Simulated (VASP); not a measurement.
# LiErTlO2 (Cm) in VASP: single point with PBE

Aim: the single point of LiErTlO2 with PBE.

Program: VASP 6.6.1. These are calculated values, not measurements. Logs are shortened: lines on timing, memory, paths and dates and some standing lists are left out, and cuts for length are marked.

**1. The undisturbed crystal**

Symmetry: Cm, No. 8, monoclinic system. Conventional cell: a = 5.907 Å, b = 3.419 Å, c = 8.676 Å, α = 90.00°, β = 102.93°, γ = 90.00°. Tl (site symmetry m) is surrounded by 1 O at 2.65 Å. Er (site symmetry m) is surrounded by 6 O at 2.18 to 2.40 Å. Around O (site symmetry m) lie 3 Li at 2.17 to 2.21 Å and 3 Er at 2.39 to 2.40 Å. Around O (site symmetry m) lie 3 Er at 2.18 Å. Li (site symmetry m) has 3 O at 2.17 to 2.21 Å as nearest neighbours.

The cell comes from a database or a generator and needn't be the stable form of this composition.

**2. Single point, PBE, collinear spin, ferromagnetic start (atoms moved at random, drawn with an rms of 0.05 Å)**

The input, INCAR:

```
ALGO = Normal
EDIFF = 1E-7
ENCUT = 520
GGA = PE
ISIF = 2
ISMEAR = -1
ISPIN = 2
LASPH = True
LCHARG = False
LMAXMIX = 6
LORBIT = 11
LREAL = False
LWAVE = False
MAGMOM = 0 3 0 0 0
NBANDS = 37
NELM = 150
PREC = Accurate
SIGMA = 0.05
```

The input, KPOINTS:

```
k-points
0
Gamma
  9 9 3
```

The input, POSCAR:

```
LiErTlO2
1.0
    2.9536964396     -1.7095143879      0.0000000000
    2.9536964396      1.7095143879      0.0000000000
   -1.9413629227      0.0000000000      8.4557198095
Tl Er O Li
1 1 2 1
Direct
    0.0246680000      0.0378130000      0.0535520000
    0.5105300000      0.5332860000      0.4828540000
    0.9001180000      0.9210940000      0.6427670000
    0.1365420000      0.1562300000      0.3686490000
    0.2709470000      0.2677330000      0.7498950000
```

Potentials or basis: VASP PAW PBE potentials, release 64 (Tl_d, Er, O, Li_sv).

On the command line:

```sh
$ cat potpaw_PBE.64/Tl_d/POTCAR potpaw_PBE.64/Er/POTCAR potpaw_PBE.64/O/POTCAR potpaw_PBE.64/Li_sv/POTCAR > POTCAR
$ mpirun -np 1 vasp_std > vasp.out
```

OUTCAR:

```text
EDIFF = 1E-7
   ENCUT = 520
   GGA = PE
   ISIF = 2
   ISMEAR = -1
   ISPIN = 2
   LASPH = True
   LORBIT = 11
   LREAL = False
   NELM = 150
   PREC = Accurate

 ion  position               nearest neighbor table
   1  0.025  0.038  0.054-   4 2.67   5 3.22   5 3.24   5 3.25
   2  0.511  0.533  0.483-   4 2.18   4 2.19   4 2.22   3 2.38   3 2.39   3 2.40   5 2.96   5 3.01
                             5 3.02
   3  0.900  0.921  0.643-   5 2.12   5 2.17   5 2.23   2 2.38   2 2.39   2 2.40
   4  0.137  0.156  0.369-   2 2.18   2 2.19   2 2.22   1 2.67
   5  0.271  0.268  0.750-   3 2.12   3 2.17   3 2.23   2 2.96   2 3.01   2 3.02   1 3.22   1 3.24
                             1 3.25

  LATTYP: Found a base centered monoclinic cell.
 ALAT       =     5.9073928792
 B/A-ratio  =     0.5787711848
 C/A-ratio  =     1.4686204976
 COS(beta)  =    -0.2237697056

  Lattice vectors:

 A1 = (   2.9536964396,  -1.7095143879,   0.0000000000)
 A2 = (   2.9536964396,   1.7095143879,   0.0000000000)
 A3 = (  -1.9413629227,   0.0000000000,   8.4557198095)

Analysis of symmetry for initial positions (statically):
=====================================================================
 Subroutine PRICEL returns:
 Original cell was already a primitive cell.

 Routine SETGRP: Setting up the symmetry group for a
 base centered monoclinic supercell.

 Subroutine GETGRP returns: Found  1 space group operations
 (whereof  1 operations were pure point group operations)
 out of a pool of  4 trial point group operations.

The static configuration has the point symmetry C_1 .

Analysis of symmetry for dynamics (positions and initial velocities):
=====================================================================
 Subroutine PRICEL returns:
 Original cell was already a primitive cell.

 Routine SETGRP: Setting up the symmetry group for a
 base centered monoclinic supercell.

 Subroutine GETGRP returns: Found  1 space group operations
 (whereof  1 operations were pure point group operations)
 out of a pool of  4 trial point group operations.

The dynamic configuration has the point symmetry C_1 .

Analysis of structural, dynamic, and magnetic symmetry:
=====================================================================
 Subroutine PRICEL returns:
 Original cell was already a primitive cell.

 Routine SETGRP: Setting up the symmetry group for a
 base centered monoclinic supercell.

 Subroutine GETGRP returns: Found  1 space group operations
 (whereof  1 operations were pure point group operations)
 out of a pool of  4 trial point group operations.

The overall configuration has the point symmetry C_1 .

 Subroutine INISYM returns: Found  1 space group operations
 (whereof  1 operations are pure point group operations),
 and found     1 'primitive' translations

----------------------------------------------------------------------------------------

                                     Primitive cell

  volume of cell :      85.3924

  direct lattice vectors                    reciprocal lattice vectors
     2.953696440 -1.709514388  0.000000000     0.169279413 -0.292480721  0.038865145
     2.953696440  1.709514388  0.000000000     0.169279413  0.292480721  0.038865145
    -1.941362923  0.000000000  8.455719809     0.000000000  0.000000000  0.118263143

  length of vectors
     3.412735281  3.412735281  8.675718270     0.340163183  0.340163183  0.118263143

  position of ions in fractional coordinates (direct lattice)
     0.024668000  0.037813000  0.053552000
     0.510530000  0.533286000  0.482854000
     0.900118000  0.921094000  0.642767000
     0.136542000  0.156230000  0.368649000
     0.270947000  0.267733000  0.749895000

  ion indices of the primitive-cell ions
   primitive index   ion index
                 1           1
                 2           2
                 3           3
                 4           4
                 5           5

----------------------------------------------------------------------------------------

 KPOINTS: k-points

Automatic generation of k-mesh.
 Grid dimensions read from file:
 generate k-points for:    9    9    3

 Generating k-lattice:

  Cartesian coordinates                     Fractional coordinates (reciprocal lattice)
     0.018808824 -0.032497858  0.004318349     0.111111111  0.000000000  0.000000000
     0.018808824  0.032497858  0.004318349     0.000000000  0.111111111  0.000000000
     0.000000000  0.000000000  0.039421048     0.000000000  0.000000000  0.333333333

  Length of vectors
     0.037795909  0.037795909  0.039421048

  Shift w.r.t. Gamma in fractional coordinates (k-lattice)
     0.000000000  0.000000000  0.000000000

 Subroutine IBZKPT returns following result:
 ===========================================

 Found    122 irreducible k-points:

 Following reciprocal coordinates:
            Coordinates               Weight
  0.000000  0.000000  0.000000      1.000000
  0.111111  0.000000  0.000000      2.000000
 -0.000000 -0.111111 -0.000000      2.000000
  0.222222  0.000000  0.000000      2.000000
 -0.000000 -0.222222  0.000000      2.000000
  0.333333  0.000000  0.000000      2.000000
[... 16 lines left out ...]
 -0.111111  0.111111  0.000000      2.000000
  0.222222  0.222222 -0.000000      2.000000
 [... further k-points ...]
   k-points           NKPTS =    122   k-points in BZ     NKDIM =    122   number of bands    NBANDS=     37
   number of dos      NEDOS =    301   number of ions     NIONS =      5
   total plane-waves  NPLWV =  54880
   dimension x,y,z NGX =    28 NGY =   28 NGZ =   70
   dimension x,y,z NGXF=    56 NGYF=   56 NGZF=  140
   ions per type =               1   1   2   1
   NGX,Y,Z   is equivalent  to a cutoff of  13.64, 13.64, 13.41 a.u.
   NGXF,Y,Z  is equivalent  to a cutoff of  27.28, 27.28, 26.83 a.u.
 SYSTEM =  unknown system
   PREC   = accura    normal or accurate (medium, high low for compatibility)
   ISTART =      0    job   : 0-new  1-cont  2-samecut
   ICHARG =      2    charge: 1-file 2-atom 10-const
   ISPIN  =      2    spin polarized calculation?
   LNONCOLLINEAR =      F non collinear calculations
   LSORBIT =      F    spin-orbit coupling
   LASPH  =      T    aspherical Exc in radial PAW
   ENCUT  =  520.0 eV  38.22 Ry    6.18 a.u.   6.35  6.35 16.13*2*pi/ulx,y,z
   NELM   =    150;   NELMIN=  2; NELMDL= -5     # of ELM steps
   EDIFF  = 0.1E-06   stopping-criterion for ELM
   LREAL  =      F    real-space projection
   EDIFFG = 0.1E-05   stopping-criterion for IOM
   NSW    =      0    number of steps for IOM
   IBRION =     -1    ionic relax: 0-MD 1-quasi-New 2-CG
   NFREE  =      0    steps in history (QN), initial steepest desc. (CG)
   ISIF   =      2    stress and relaxation
   ISYM   =      2    0-nonsym 1-usesym 2-fastsym
   POTIM  = 0.5000    time-step for ionic-motion
   TEBEG  =    0.0;   TEEND  =   0.0 temperature during run
   PSTRESS=    0.0 pullay stress
   NELECT =      50.0000    total number of electrons
   NUPDOWN=      -1.0000    fix difference up-down
   EMIN   =  10.00;   EMAX   =-10.00  energy-range for DOS
   EFERMI =   0.00;   METHOD = LEGACY
   ISMEAR =    -1;   SIGMA  =   0.05  broadening in eV -4-tet -1-fermi 0-gaus
   EFERMI_NEDOS =   21; number of points for ismear=-14 and -15
   IALGO  =     38    algorithm
   IMIX   =      4    mixing-type and parameters
     AMIX     =   0.40;   BMIX     =  1.00
     AMIX_MAG =   1.60;   BMIX_MAG =  1.00
  volume/ion in A,a.u.               =      17.08       115.25
  Fermi-wavevector in a.u.,A,eV,Ry     =   1.369594  2.588157 25.521632  1.875787
  Thomas-Fermi vector in A             =   2.495455
   LORBIT       =     11    0 simple, 1 ext, 2 COOP (PROOUT), +10 PAW based schemes
   GGA     = PE    functional components
   LHFCALC =     F    Hartree Fock is set to
   AEXX    =    0.0000 exact exchange contribution
   IVDW    =     0    specifies the selected vdW correction
   LEPSILON=     F    determine dielectric tensor
   LRPA    =     F    only Hartree local field effects (RPA)
 spin polarized calculation
  energy-cutoff  :      520.00
  volume of cell :       85.39
 maximum number of plane-waves:      2314
 NGX is ok and might be reduce to    28
   NGX = 13   NGY = 13   NGZ = 33

 number of electron      50.0000001 magnetization       2.8041630

 Free energy of the ion-electron system (eV)
  ---------------------------------------------------
  ext. energy  EPLUGINS =         0.00000000
  ---------------------------------------------------
  free energy    TOTEN  =       -29.48581269 eV

  energy without entropy =      -29.45481375  energy(sigma->0) =      -29.47031322

 E-fermi :   3.9583     XC(G=0):  -9.9034

 val. band max:        3.9582488120   @ k =  -0.1111   0.3333   0.3333
 cond. band min:       3.9611222343   @ k =   0.4444   0.1111   0.3333
 fundamental gap:      0.0028734223
 Fermi energy:         3.9583444590

 spin component 1

 k-point     1 :       0.0000    0.0000    0.0000
  band No.  band energies     occupation
      1     -45.4278      1.00000
      2     -42.6122      1.00000
      3     -19.7936      1.00000
      4     -19.1047      1.00000
      5     -19.0836      1.00000
      6     -14.3433      1.00000
[... 29 lines left out ...]
     36      13.5167      0.00000
     37      13.5838      0.00000

 k-point     2 :       0.1111    0.0000    0.0000
  band No.  band energies     occupation
      1     -45.4217      1.00000
      2     -42.6118      1.00000
      3     -19.7567      1.00000
      4     -19.2570      1.00000
      5     -19.1166      1.00000
      6     -14.1739      1.00000
[... 29 lines left out ...]
     36      12.7768      0.00000
     37      12.8663      0.00000
[... 838 lines left out ...]
     36      12.7980      0.00000
     37      13.2575      0.00000

 k-point    24 :       0.2222    0.2222   -0.0000
  band No.  band energies     occupation
      1     -45.4062      1.00000
      2     -42.6106      1.00000
      3     -19.7240      1.00000
      4     -19.5429      1.00000
      5     -19.1793      1.00000
      6     -13.8962      1.00000
[... 29 lines left out ...]
     36      12.7420      0.00000
     37      13.4076      0.00000

 [... further k-points ...]

 spin component 2

 k-point     1 :       0.0000    0.0000    0.0000
  band No.  band energies     occupation
      1     -44.1892      1.00000
      2     -42.6138      1.00000
      3     -19.0529      1.00000
      4     -18.2090      1.00000
      5     -18.2054      1.00000
      6     -14.2900      1.00000
[... 29 lines left out ...]
     36      13.5022      0.00000
     37      13.5636      0.00000

 k-point     2 :       0.1111    0.0000    0.0000
  band No.  band energies     occupation
      1     -44.1824      1.00000
      2     -42.6133      1.00000
      3     -19.0098      1.00000
      4     -18.4056      1.00000
      5     -18.2304      1.00000
      6     -14.0934      1.00000
[... 29 lines left out ...]
     36      12.8074      0.00000
     37      13.0332      0.00000
[... 838 lines left out ...]
     36      12.9649      0.00000
     37      13.4606      0.00000

 k-point    24 :       0.2222    0.2222   -0.0000
  band No.  band energies     occupation
      1     -44.1651      1.00000
      2     -42.6122      1.00000
      3     -18.9717      1.00000
      4     -18.7419      1.00000
      5     -18.2915      1.00000
      6     -13.7974      1.00000
[... 29 lines left out ...]
     36      13.0393      0.00000
     37      13.4695      0.00000

 [... further k-points ...]

------------------------ aborting loop because EDIFF is reached ----------------------------------------

  FORCE on cell =-STRESS in cart. coord.  units (eV):
  Direction    XX          YY          ZZ          XY          YZ          ZX
  --------------------------------------------------------------------------------------
  -------------------------------------------------------------------------------------
  Total        0.6395838      1.1985832     -0.3661635      0.1709757      0.0845054     -0.2780156
  in kB       12.0002098     22.4884531     -6.8701538      3.2079363      1.5855359     -5.2162758
  external PRESSURE =       9.2061697 kB  Pullay stress =       0.0000000 kB

 VOLUME and BASIS-vectors are now :
 -----------------------------------------------------------------------------
  energy-cutoff  :      520.00
  volume of cell :       85.39
      direct lattice vectors                 reciprocal lattice vectors
     2.953696440 -1.709514388  0.000000000     0.169279413 -0.292480721  0.038865145
     2.953696440  1.709514388  0.000000000     0.169279413  0.292480721  0.038865145
    -1.941362923  0.000000000  8.455719809     0.000000000  0.000000000  0.118263143

 POSITION                                       TOTAL-FORCE (eV/Angst)
 -----------------------------------------------------------------------------------
      0.08059      0.02247      0.45282         0.025402     -0.000992      0.326081
      2.14572      0.03890      4.08288        -0.159432     -0.075547     -0.292928
      4.13146      0.03586      5.43506        -0.091730      0.022294      0.547506
      0.14908      0.03366      3.11719         0.186626      0.016987     -0.500108
      0.13528     -0.00549      6.34090         0.039134      0.037259     -0.080551
 -----------------------------------------------------------------------------------
    total drift:                                0.000632     -0.000616     -0.000502

  FREE ENERGIE OF THE ION-ELECTRON SYSTEM (eV)
  ---------------------------------------------------
  free  energy   TOTEN  =       -29.4858126892 eV

  energy  without entropy=      -29.4548137524  energy(sigma->0) =      -29.47031322

 total charge

# of ion       s       p       d       f       tot
--------------------------------------------------
    1        1.189   0.366   9.639   0.000  11.194
    2        2.077   5.853   0.523  11.170  19.623
    3        1.550   3.425   0.000   0.000   4.975
    4        1.566   3.460   0.000   0.000   5.025
    5        2.015   0.046   0.000   0.000   2.060
--------------------------------------------------
tot          8.396  13.150  10.162  11.170  42.878

 magnetization (x)

# of ion       s       p       d       f       tot
--------------------------------------------------
    1       -0.002  -0.010  -0.000   0.000  -0.013
    2        0.001  -0.020   0.021   2.757   2.759
    3        0.000   0.018   0.000   0.000   0.018
    4       -0.000   0.021   0.000   0.000   0.021
    5       -0.000  -0.000   0.000   0.000  -0.001
--------------------------------------------------
tot         -0.001   0.009   0.021   2.757   2.785
```

Run time: 57 min. Hardware: 1 thread of Intel Xeon Platinum 8488C (Sapphire Rapids), shared host; peak memory 0.76 GiB.

Results:

- Free energy: -29.4858 eV
- Largest force: 0.556 eV/Å
- Band gap on the k mesh: none (metal or under the smearing width)
- Net moment: 2.80 μB per cell
- Site moments: Tl -0.01; Er +2.76; O +0.02; Li -0.00 μB
- Valence electrons inside the program's atomic spheres: Tl 11.19; Er 19.62; O 4.97, 5.03; Li 2.06

Forces on the atoms (eV/Å):
```
Tl   0.025 -0.001  0.326
Er  -0.159 -0.076 -0.293
O   -0.092  0.022  0.548
O    0.187  0.017 -0.500
Li   0.039  0.037 -0.081
```

Caveat: the cutoff is under 1.25 times the usual one of these potentials, so pressure, stress and relaxed cells hold a basis-set (Pulay) error; the magnetic or orbital state may not be the lowest; without U or exact exchange the f levels are misplaced, which can close gaps and shift moments and volumes. The state reached can hang on the start; a lower one may exist.
